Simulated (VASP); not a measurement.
# NaLaSiO4 (P1) in VASP: further runs, part 2 of 2

VASP 6.6.1. Earlier steps stand in the parts before.

## 3. Single point, PBEsol

Input file INCAR:

```
SYSTEM = NaLaSiO4
PREC = Accurate ; ENCUT = 520
EDIFF = 1E-7 ; ISMEAR = -1
SIGMA = 0.05 ; LREAL = Auto
LASPH = .True. ; NELM = 100
ALGO = Normal ; ISIF = 2
LWAVE = .False. ; LCHARG = .False.
GGA = PS ; NBANDS = 112
```

Input file KPOINTS:

```
regular mesh
0
Gamma
  2 2 1
  0 0 0
```

Input file POSCAR:

```
NaLaSiO4
1.0
    7.2177570000      0.0000000000      0.0000000000
    0.0000000000      5.5591970000      0.0000000000
    0.0000000000      0.0000000000      9.7066220000
Na La Si O
4 4 4 16
Direct
    0.1890337954      0.2535977768      0.4132951711
    0.8481720845      0.7912113926      0.5517161377
    0.2832735987      0.6770762036      0.9077823366
    0.6322324235      0.2779897888      0.0401169428
    0.5013884507      0.2487049838      0.6932071734
    0.5082326823      0.7322280538      0.3400359054
    0.0116933834      0.7706688574      0.1945785053
    1.0004908727      0.2952584699      0.8001856877
    0.2542202515      0.2165600535      0.1006632379
    0.7909520922      0.7469963738      0.9152720689
    0.2825115891      0.7498744873      0.6004869665
    0.7958705177      0.2500181231      0.4243288757
    0.2957428464      0.4978057083      0.1713057333
    0.6381899529      0.5338900564      0.8419715942
    0.2475007125      0.4701398421      0.6638045656
    0.7774853046      1.0082751160      0.8365835200
    0.8254503442      0.4864011835      0.3305269331
    0.3411309081      0.0547920860      0.2158217349
    0.9135109425      0.0302022037      0.3552626238
    0.1809010749      0.9552998392      0.6805354118
    0.0231096724      0.1562635755      0.0803678149
    0.9951845151      0.6899017970      0.9165289428
    0.5362053613      0.7818395355      0.5848687628
    0.5594258715      0.2485610782      0.4485185474
    0.8550301707      0.3525868934      0.5871146522
    0.2194310504      0.6899557616      0.4364340138
    0.7130192939      0.7602356959      0.0938740583
    0.3268051280      0.2761909679      0.9170440551
```

Potentials or basis: VASP PAW PBE potentials, release 64 (Na_pv, La, Si, O).

The run is started by

```console
$ cat potpaw_PBE.64/Na_pv/POTCAR potpaw_PBE.64/La/POTCAR potpaw_PBE.64/Si/POTCAR potpaw_PBE.64/O/POTCAR > POTCAR
$ mpirun -np 1 vasp_std > vasp.out
```

It took 18 min on 1 thread of Intel Xeon 8259CL, shared host; peak memory 0.47 GiB.

It converged, with:

| Item | Value |
| --- | --- |
| Free energy | -210.3219 eV |
| Pressure | -3.4 GPa |
| Largest force | 8.166 eV/Å |
| Band gap on the k mesh | 3.52 eV (least direct gap 3.55 eV) |

Forces in eV/Å, atoms in the order of the input:
```
Na   0.333  0.262 -0.058
Na   0.488 -0.652  0.533
Na   1.399  0.377  0.236
Na   0.368 -0.015  0.179
La   1.961 -0.572  0.595
La   0.620 -0.506 -2.137
La   0.336 -1.346 -0.168
La   0.446 -1.032  0.444
Si  -2.267  4.541 -2.861
Si  -7.968  1.027  1.460
Si   2.327 -3.118 -2.205
Si  -1.873  2.900  1.408
O   -0.486 -0.582 -0.788
O    2.762  1.399  1.078
O   -0.213  1.835  0.066
O   -1.416  0.079 -0.168
O   -0.046  1.252 -0.636
O    0.772 -2.520  0.429
O   -1.390  0.428  2.139
O   -0.037  1.255  0.444
O    2.128  0.450 -0.411
O    4.253 -2.307  0.380
O   -3.561  0.118  0.117
O    0.931 -0.913 -0.656
O   -0.038 -1.668 -0.950
O    0.209  1.144  0.891
O    0.773  0.066 -2.410
O   -0.811 -1.899  3.050
```

Stress tensor (GPa, compression positive):
```
-2.35 -2.15  0.51
-2.15 -1.97 -2.64
 0.51 -2.64 -5.73
```

Levels at points of the mesh, in eV from the valence-band top:
| k point | band 88 | band 89 | band 90 | band 91 | band 92 | band 93 | band 94 | band 95 | band 96 | band 97 |
| --- | --- | --- | --- | --- | --- | --- | --- | --- | --- | --- |
| (0.00, 0.00, 0.00) | -0.46 | -0.45 | -0.25 | -0.16 | -0.03 | 3.52 | 4.38 | 4.46 | 4.47 | 4.53 |
| (0.50, 0.00, 0.00) | -0.47 | -0.45 | -0.30 | -0.20 | -0.10 | 4.32 | 4.33 | 4.45 | 4.51 | 4.54 |
| (0.00, 0.50, 0.00) | -0.53 | -0.46 | -0.42 | -0.31 | 0.00 | 4.40 | 4.45 | 4.48 | 4.54 | 4.56 |
| (0.50, 0.50, 0.00) | -0.55 | -0.45 | -0.39 | -0.36 | -0.22 | 4.38 | 4.44 | 4.46 | 4.54 | 4.58 |

Caveat: the k points lie up to 0.65 Å⁻¹ apart; the PAW data sets were made with another functional, which shifts forces and pressure a little; spin-orbit coupling is left out, which moves the levels of the heavy elements. A k mesh can miss the band edges.

## 4. Single point, PBEsol

Input file INCAR:

```
SYSTEM = NaLaSiO4
  PREC = Accurate
  ENCUT = 520
  EDIFF = 1E-7
  ISMEAR = -1
  SIGMA = 0.05
  LREAL = Auto
  LASPH = .True.
  NELM = 100
  ALGO = Normal
  ISIF = 2
  LWAVE = .False.
  LCHARG = .False.
  GGA = PS
  NBANDS = 112
```

Input file KPOINTS:

```
Automatic mesh
0
Gamma
  2 2 1
  0 0 0
```

Input file POSCAR:

```
NaLaSiO4
1.0
    7.2177570000      0.0000000000      0.0000000000
    0.0000000000      5.5591970000      0.0000000000
    0.0000000000      0.0000000000      9.7066220000
Na La Si O
4 4 4 16
Direct
    0.2319002981      0.2895202311      0.3706438759
    0.8533814591      0.7819114883      0.6189279855
    0.3704613497      0.7116495422      0.9314362916
    0.6654283318      0.2197259784      0.0612262433
    0.5087453069      0.2462226109      0.7012120179
    0.5221982397      0.7201759535      0.3200186429
    0.0246198369      0.7877756446      0.2049734707
    1.0255402059      0.2671788749      0.8225930710
    0.2433581513      0.2543892580      0.1010959322
    0.7662906911      0.7527166244      0.9318895904
    0.2874715788      0.7622143990      0.5989725365
    0.7338013735      0.2854009311      0.4042188930
    0.2939417329      0.4962047576      0.1811855865
    0.6466967508      0.5551521200      0.8603507997
    0.2494957921      0.4904305424      0.6799069748
    0.7471573233      1.0397364943      0.8698082608
    0.8090186467      0.5009356567      0.3213373303
    0.3235215594      0.0201288064      0.1973498092
    0.8139370721      0.0239423068      0.3569934010
    0.2135705040      0.9958092868      0.6853877693
    0.0276955847      0.2182149688      0.0753300170
    0.9948658565      0.7258242512      0.9434178028
    0.5107680960      0.7766769193      0.5739174761
    0.5097428467      0.3156930758      0.3984702402
    0.7556779759      0.3277091997      0.5722279079
    0.1836720189      0.7273892255      0.4551841001
    0.6892723044      0.7890707957      0.0877133157
    0.3262370845      0.2322997368      0.9482186491
```

The run is started by

```console
$ cat potpaw_PBE.64/Na_pv/POTCAR potpaw_PBE.64/La/POTCAR potpaw_PBE.64/Si/POTCAR potpaw_PBE.64/O/POTCAR > POTCAR
$ mpirun -np 1 vasp_std > vasp.out
```

Run time: 14 min. Hardware: 1 thread of Intel Xeon 8259CL, shared host; peak memory 0.46 GiB.

The run converged. Its results:

```
Free energy            : -212.8557 eV
Pressure               : 0.3 GPa
Largest force          : 4.117 eV/Å
Band gap on the k mesh : 3.88 eV (least direct gap 3.93 eV)
```

Forces in eV/Å, atoms in the order of the input:
```
Na  -1.188 -0.265  1.267
Na  -0.314 -0.148 -0.756
Na  -0.485  0.139  0.268
Na  -0.045  0.173  0.471
La   0.108  0.024  0.302
La   0.026  1.484 -0.445
La  -1.059  0.114  0.319
La   0.272 -0.164  0.541
Si   1.474 -2.355  0.189
Si   1.608  3.420  1.633
Si  -0.148 -1.874  0.563
Si  -0.622 -2.898  2.451
O   -0.149  1.617 -0.058
O   -0.260 -1.786 -1.727
O   -0.363  1.563  0.440
O   -0.156 -0.861 -1.766
O    1.961  2.736 -2.100
O   -1.236  0.541 -0.664
O   -0.006 -0.383 -0.253
O   -0.222 -0.149  0.396
O   -2.160 -0.302  0.294
O    0.119 -1.231 -0.525
O    0.420  0.950  0.308
O   -0.048 -0.419  0.062
O    2.038 -0.302  1.128
O   -0.458  0.253 -1.951
O   -0.060 -0.256  1.311
O    0.956  0.378 -1.699
```

Stress tensor (GPa, compression positive):
```
 1.27  1.11  0.20
 1.11 -0.93  0.39
 0.20  0.39  0.54
```

Levels at points of the mesh, in eV from the valence-band top:
| k point | band 90 | band 91 | band 92 | band 93 | band 94 | band 95 |
| --- | --- | --- | --- | --- | --- | --- |
| (0.00, 0.00, 0.00) | -0.23 | -0.09 | -0.06 | 3.88 | 4.30 | 4.36 |
| (0.50, 0.00, 0.00) | -0.21 | -0.13 | -0.11 | 4.23 | 4.33 | 4.37 |
| (0.00, 0.50, 0.00) | -0.32 | -0.22 | 0.00 | 4.22 | 4.34 | 4.41 |
| (0.50, 0.50, 0.00) | -0.40 | -0.28 | -0.06 | 4.24 | 4.32 | 4.42 |

Caveat: the k points lie up to 0.65 Å⁻¹ apart; the PAW data sets were made with another functional, which shifts forces and pressure a little; spin-orbit coupling is left out, which moves the levels of the heavy elements.

## 5. Summary

| cell | gap on the mesh (eV) | pressure (GPa) | largest force (eV/Å) |
| --- | --- | --- | --- |
| as given, atomic positions A | 3.52 | -0.6 | 6.25 |
| as given, atomic positions B | 3.52 | -3.4 | 8.17 |
| as given, atomic positions C | 3.88 | 0.3 | 4.12 |

Alike in all rows: task single point; level PBEsol; potentials or basis VASP PAW PBE potentials, release 64 (Na_pv, La, Si, O); no spin polarisation; k mesh 2 × 2 × 1; cutoff (eV) 520; smearing fermi-dirac 0.05 eV.

Caveats: all runs use coarse meshes; the PAW data sets were made with another functional, which shifts forces and pressure a little; spin-orbit coupling is left out, which moves the levels of the heavy elements.

Absolute energies hang on the potentials; compare differences alone.
